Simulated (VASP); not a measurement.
# MgTl (Cmmm) in VASP: single point with r2SCAN

Aim: the single point of MgTl with r2SCAN.

Program: VASP 6.6.1. These are calculated values, not measurements. Logs are shortened: lines on timing, memory, paths and dates and some standing lists are left out, and cuts for length are marked.

## (1) The cell of the first run

The structure is orthorhombic, space group Cmmm (No. 65). Conventional cell: a = 5.096 Å, b = 5.186 Å, c = 3.635 Å, α = 90.00°, β = 90.00°, γ = 90.00°. Within 4.1 Å of Mg (site symmetry mmm) lie 8 Tl at 3.13 to 3.17 Å and 6 Mg at 3.63 to 3.64 Å. Within 4.1 Å of Tl (site symmetry mmm) lie 8 Mg at 3.13 to 3.17 Å and 6 Tl at 3.63 to 3.64 Å.

## (2) Single point, r2SCAN (strain +0.0175 x Voigt [0, 0, 0, 0, 1, 0])

Contents of POSCAR:

```
MgTl
1.0
    3.6350000000      0.0000000000      0.0318062500
    0.0000000000      3.6350000000      0.0000000000
    0.0318062500      0.0000000000      3.6350000000
Mg Tl
1 1
Direct
    0.0000000000      0.0000000000      0.0000000000
    0.5000000000      0.5000000000      0.5000000000
```

Contents of INCAR.step1:

```
SYSTEM = MgTl
PREC = Accurate ; ENCUT = 520
ISMEAR = 0 ; SIGMA = 0.15
LREAL = .False. ; LASPH = .True.
NELM = 100 ; NBANDS = 14
GGA = PE ; ALGO = Normal
EDIFF = 1E-4 ; LWAVE = .True.
LCHARG = .False.
```

Contents of INCAR.step2:

```
SYSTEM = MgTl
PREC = Accurate ; ENCUT = 520
EDIFF = 1E-7 ; ISMEAR = 0
SIGMA = 0.15 ; LREAL = .False.
LASPH = .True. ; NELM = 100
ALGO = Normal ; ISIF = 2
LWAVE = .False. ; LCHARG = .False.
METAGGA = R2SCAN ; LMIXTAU = .True.
NBANDS = 14 ; ISTART = 1
```

Contents of KPOINTS:

```
regular mesh
0
Gamma
  14 14 14
  0 0 0
```

Potentials or basis: VASP PAW PBE potentials, release 64 (Mg, Tl_d).

On the command line:

```bash
$ cat potpaw_PBE.64/Mg/POTCAR potpaw_PBE.64/Tl_d/POTCAR > POTCAR
$ cp INCAR.step1 INCAR
$ mpirun -np 1 vasp_std > vasp.out
$ cp INCAR.step2 INCAR
$ mpirun -np 1 vasp_std > vasp.out
```

OUTCAR:

```text
SYSTEM = MgTl
   PREC = Accurate
   ENCUT = 520
   EDIFF = 1E-7
   ISMEAR = 0
   LREAL = .False.
   LASPH = .True.
   NELM = 100
   ISIF = 2
   METAGGA = R2SCAN
   ISTART = 1

 ion  position               nearest neighbor table
   1  0.000  0.000  0.000-   2 3.13   2 3.13   2 3.13   2 3.13   2 3.17   2 3.17   2 3.17   2 3.17

   2  0.500  0.500  0.500-   1 3.13   1 3.13   1 3.13   1 3.13   1 3.17   1 3.17   1 3.17   1 3.17

  LATTYP: Found a base centered orthorhombic cell.
 ALAT       =     5.0956854691
 B/A-ratio  =     1.0176544767
 C/A-ratio  =     0.7133485813

  Lattice vectors:

 A1 = (  -3.6350000000,   0.0000000000,  -0.0318062500)
 A2 = (   0.0318062500,   0.0000000000,   3.6350000000)
 A3 = (   0.0000000000,   3.6350000000,   0.0000000000)

Analysis of symmetry for initial positions (statically):
=====================================================================
 Subroutine PRICEL returns:
 Original cell was already a primitive cell.

 Routine SETGRP: Setting up the symmetry group for a
 base centered orthorhombic supercell.

 Subroutine GETGRP returns: Found  8 space group operations
 (whereof  8 operations were pure point group operations)
 out of a pool of  8 trial point group operations.

The static configuration has the point symmetry D_2h.

Analysis of symmetry for dynamics (positions and initial velocities):
=====================================================================
 Subroutine PRICEL returns:
 Original cell was already a primitive cell.

 Routine SETGRP: Setting up the symmetry group for a
 base centered orthorhombic supercell.

 Subroutine GETGRP returns: Found  8 space group operations
 (whereof  8 operations were pure point group operations)
 out of a pool of  8 trial point group operations.

The dynamic configuration has the point symmetry D_2h.

 Subroutine INISYM returns: Found  8 space group operations
 (whereof  8 operations are pure point group operations),
 and found     1 'primitive' translations

----------------------------------------------------------------------------------------

                                     Primitive cell

  volume of cell :      48.0264

  direct lattice vectors                    reciprocal lattice vectors
     3.635000000  0.000000000  0.031806250     0.275124228  0.000000000 -0.002407337
     0.000000000  3.635000000  0.000000000     0.000000000  0.275103164  0.000000000
     0.031806250  0.000000000  3.635000000    -0.002407337  0.000000000  0.275124228

  length of vectors
     3.635139150  3.635000000  3.635139150     0.275134760  0.275103164  0.275134760

  position of ions in fractional coordinates (direct lattice)
     0.000000000  0.000000000  0.000000000
     0.500000000  0.500000000  0.500000000

  ion indices of the primitive-cell ions
   primitive index   ion index
                 1           1
                 2           2

----------------------------------------------------------------------------------------

 KPOINTS: regular mesh

Automatic generation of k-mesh.
 Grid dimensions read from file:
 generate k-points for:   14   14   14

 Generating k-lattice:

  Cartesian coordinates                     Fractional coordinates (reciprocal lattice)
     0.019651731  0.000000000 -0.000171953     0.071428571  0.000000000 -0.000000000
     0.000000000  0.019650226  0.000000000     0.000000000  0.071428571  0.000000000
    -0.000171953  0.000000000  0.019651731    -0.000000000  0.000000000  0.071428571

  Length of vectors
     0.019652483  0.019650226  0.019652483

  Shift w.r.t. Gamma in fractional coordinates (k-lattice)
     0.000000000  0.000000000  0.000000000

 Subroutine IBZKPT returns following result:
 ===========================================

 Found    456 irreducible k-points:

 Following reciprocal coordinates:
            Coordinates               Weight
  0.000000  0.000000  0.000000      1.000000
  0.071429  0.000000  0.000000      4.000000
  0.142857  0.000000  0.000000      4.000000
  0.214286  0.000000  0.000000      4.000000
  0.285714  0.000000  0.000000      4.000000
  0.357143  0.000000  0.000000      4.000000
[... 16 lines left out ...]
  0.428571  0.142857  0.000000      8.000000
  0.500000  0.142857  0.000000      4.000000
 [... further k-points ...]
   k-points           NKPTS =    456   k-points in BZ     NKDIM =    456   number of bands    NBANDS=     14
   number of dos      NEDOS =    301   number of ions     NIONS =      2
   total plane-waves  NPLWV =  21952
   dimension x,y,z NGX =    28 NGY =   28 NGZ =   28
   dimension x,y,z NGXF=    56 NGYF=   56 NGZF=   56
   ions per type =               1   1
   NGX,Y,Z   is equivalent  to a cutoff of  12.81, 12.81, 12.81 a.u.
   NGXF,Y,Z  is equivalent  to a cutoff of  25.61, 25.61, 25.61 a.u.
 SYSTEM =  MgTl
   PREC   = accura    normal or accurate (medium, high low for compatibility)
   ISTART =      1    job   : 0-new  1-cont  2-samecut
   ICHARG =      0    charge: 1-file 2-atom 10-const
   ISPIN  =      1    spin polarized calculation?
   LNONCOLLINEAR =      F non collinear calculations
   LSORBIT =      F    spin-orbit coupling
   LASPH  =      T    aspherical Exc in radial PAW
   ENCUT  =  520.0 eV  38.22 Ry    6.18 a.u.   6.76  6.76  6.76*2*pi/ulx,y,z
   NELM   =    100;   NELMIN=  2; NELMDL=  0     # of ELM steps
   EDIFF  = 0.1E-06   stopping-criterion for ELM
   LREAL  =      F    real-space projection
   EDIFFG = 0.1E-05   stopping-criterion for IOM
   NSW    =      0    number of steps for IOM
   IBRION =     -1    ionic relax: 0-MD 1-quasi-New 2-CG
   NFREE  =      0    steps in history (QN), initial steepest desc. (CG)
   ISIF   =      2    stress and relaxation
   ISYM   =      2    0-nonsym 1-usesym 2-fastsym
   POTIM  = 0.5000    time-step for ionic-motion
   TEBEG  =    0.0;   TEEND  =   0.0 temperature during run
   PSTRESS=    0.0 pullay stress
   NELECT =      15.0000    total number of electrons
   NUPDOWN=      -1.0000    fix difference up-down
   EMIN   =  10.00;   EMAX   =-10.00  energy-range for DOS
   EFERMI =   0.00;   METHOD = LEGACY
   ISMEAR =     0;   SIGMA  =   0.15  broadening in eV -4-tet -1-fermi 0-gaus
   EFERMI_NEDOS =   21; number of points for ismear=-14 and -15
   IALGO  =     38    algorithm
   IMIX   =      4    mixing-type and parameters
     AMIX     =   0.40;   BMIX     =  1.00
     AMIX_MAG =   1.60;   BMIX_MAG =  1.00
  volume/ion in A,a.u.               =      24.01       162.05
  Fermi-wavevector in a.u.,A,eV,Ry     =   1.110739  2.098992 16.786059  1.233741
  Thomas-Fermi vector in A             =   2.247294
   LORBIT       =      0    0 simple, 1 ext, 2 COOP (PROOUT), +10 PAW based schemes
   METAGGA = R2SCAN    functional components
   LHFCALC =     F    Hartree Fock is set to
   AEXX    =    0.0000 exact exchange contribution
   IVDW    =     0    specifies the selected vdW correction
   LEPSILON=     F    determine dielectric tensor
   LRPA    =     F    only Hartree local field effects (RPA)
 non-spin polarized calculation
 Gauss-broadening in eV      SIGMA  =   0.15
  energy-cutoff  :      520.00
  volume of cell :       48.03
 maximum number of plane-waves:      1328
   NGX = 13   NGY = 13   NGZ = 13

 number of electron      14.9999994 magnetization

 Free energy of the ion-electron system (eV)
  ---------------------------------------------------
  ext. energy  EPLUGINS =         0.00000000
  ---------------------------------------------------
  free energy    TOTEN  =       -57.39654503 eV

  energy without entropy =      -57.38950733  energy(sigma->0) =      -57.39302618

 E-fermi :   5.5913     XC(G=0): -10.5103

 val. band max:        5.5736140279   @ k =   0.2857   0.2143   0.1429
 cond. band min:       5.6011398133   @ k =  -0.4286   0.3571   0.3571
 fundamental gap:      0.0275257854
 Fermi energy:         5.5913138942

 k-point     1 :       0.0000    0.0000    0.0000
  band No.  band energies     occupation
      1      -6.7412      2.00000
      2      -6.7409      2.00000
      3      -6.3752      2.00000
      4      -6.3695      2.00000
      5      -6.3633      2.00000
      6      -4.5924      2.00000
      7       8.0607      0.00000
      8       8.1248      0.00000
      9       8.1950      0.00000
     10       9.5607      0.00000
     11      11.0806      0.00000
     12      11.0828      0.00000
     13      19.8935      0.00000
     14      20.2063      0.00000

 k-point     2 :       0.0714    0.0000    0.0000
  band No.  band energies     occupation
      1      -6.7392      2.00000
      2      -6.7257      2.00000
      3      -6.3795      2.00000
      4      -6.3766      2.00000
      5      -6.3653      2.00000
      6      -4.5292      2.00000
      7       7.1788      0.00000
      8       8.1969      0.00000
      9       8.2034      0.00000
     10       9.9562      0.00000
     11      11.1104      0.00000
     12      11.7767      0.00000
     13      18.9982      0.00000
     14      19.1694      0.00000

 k-point     3 :       0.1429    0.0000    0.0000
  band No.  band energies     occupation
      1      -6.7339      2.00000
      2      -6.6843      2.00000
      3      -6.3973      2.00000
      4      -6.3963      2.00000
      5      -6.3653      2.00000
      6      -4.3382      2.00000
      7       5.7211      0.22105
      8       8.4097      0.00000
      9       8.4126      0.00000
     10      10.2530      0.00000
     11      11.1967      0.00000
     12      13.3744      0.00000
     13      17.6998      0.00000
     14      17.8191      0.00000
[... 324 lines left out ...]
 k-point    23 :       0.4286    0.1429    0.0000
  band No.  band energies     occupation
      1      -6.6657      2.00000
      2      -6.5524      2.00000
      3      -6.4994      2.00000
      4      -6.4397      2.00000
      5      -6.3807      2.00000
      6      -2.2656      2.00000
      7       1.0842      2.00000
      8       7.7893      0.00000
      9      10.3694      0.00000
     10      10.5474      0.00000
     11      12.7417      0.00000
     12      13.5393      0.00000
     13      13.9342      0.00000
     14      16.1245      0.00000

 k-point    24 :       0.5000    0.1429    0.0000
  band No.  band energies     occupation
      1      -6.6637      2.00000
      2      -6.5602      2.00000
      3      -6.5061      2.00000
      4      -6.4272      2.00000
      5      -6.3799      2.00000
      6      -1.9977      2.00000
      7       0.6835      2.00000
      8       8.0547      0.00000
      9      10.0558      0.00000
     10      10.7739      0.00000
     11      13.1106      0.00000
     12      13.1685      0.00000
     13      13.5744      0.00000
     14      16.3120      0.00000

 [... further k-points ...]
[... 5 lines left out ...]
  --------------------------------------------------------------------------------------
  -------------------------------------------------------------------------------------
  Total       -0.1171813     -0.1209567     -0.1171813      0.0000000      0.0000000     -0.0301426
  in kB       -3.9092095     -4.0351590     -3.9092095      0.0000000      0.0000000     -1.0055669
  external PRESSURE =      -3.9511927 kB  Pullay stress =       0.0000000 kB

 VOLUME and BASIS-vectors are now :
 -----------------------------------------------------------------------------
  energy-cutoff  :      520.00
  volume of cell :       48.03
      direct lattice vectors                 reciprocal lattice vectors
     3.635000000  0.000000000  0.031806250     0.275124228  0.000000000 -0.002407337
     0.000000000  3.635000000  0.000000000     0.000000000  0.275103164  0.000000000
     0.031806250  0.000000000  3.635000000    -0.002407337  0.000000000  0.275124228

 POSITION                                       TOTAL-FORCE (eV/Angst)
 -----------------------------------------------------------------------------------
      0.00000      0.00000      0.00000        -0.000000      0.000000      0.000000
      1.83340      1.81750      1.83340         0.000000      0.000000      0.000000
 -----------------------------------------------------------------------------------
    total drift:                                0.000000      0.000000      0.000000

  FREE ENERGIE OF THE ION-ELECTRON SYSTEM (eV)
  ---------------------------------------------------
  free  energy   TOTEN  =       -57.3965450281 eV

  energy  without entropy=      -57.3895073286  energy(sigma->0) =      -57.39302618
```

Run time: 8.5 min. Hardware: 1 thread of AMD EPYC 9R45 (Zen 5), shared host; peak memory 0.41 GiB.

What came out:

```yaml
Free_energy: -57.3965 eV
Pressure: -0.4 GPa
Band_gap_on_the_k_mesh: zero (an odd number of electrons rules out a gap without spin polarisation)
```

Stress tensor (GPa, compression positive):
```
-0.39  0.00 -0.10
 0.00 -0.40  0.00
-0.10  0.00 -0.39
```

Caveat: the cell differs from its parent crystal (strain +0.0175 x Voigt [0, 0, 0, 0, 1, 0]); the PAW data sets were made with another functional, which shifts forces and pressure a little; spin-orbit coupling is left out, which moves the levels of the heavy elements.

The gap in the log of VASP goes by the Fermi energy; the results here count the filled bands.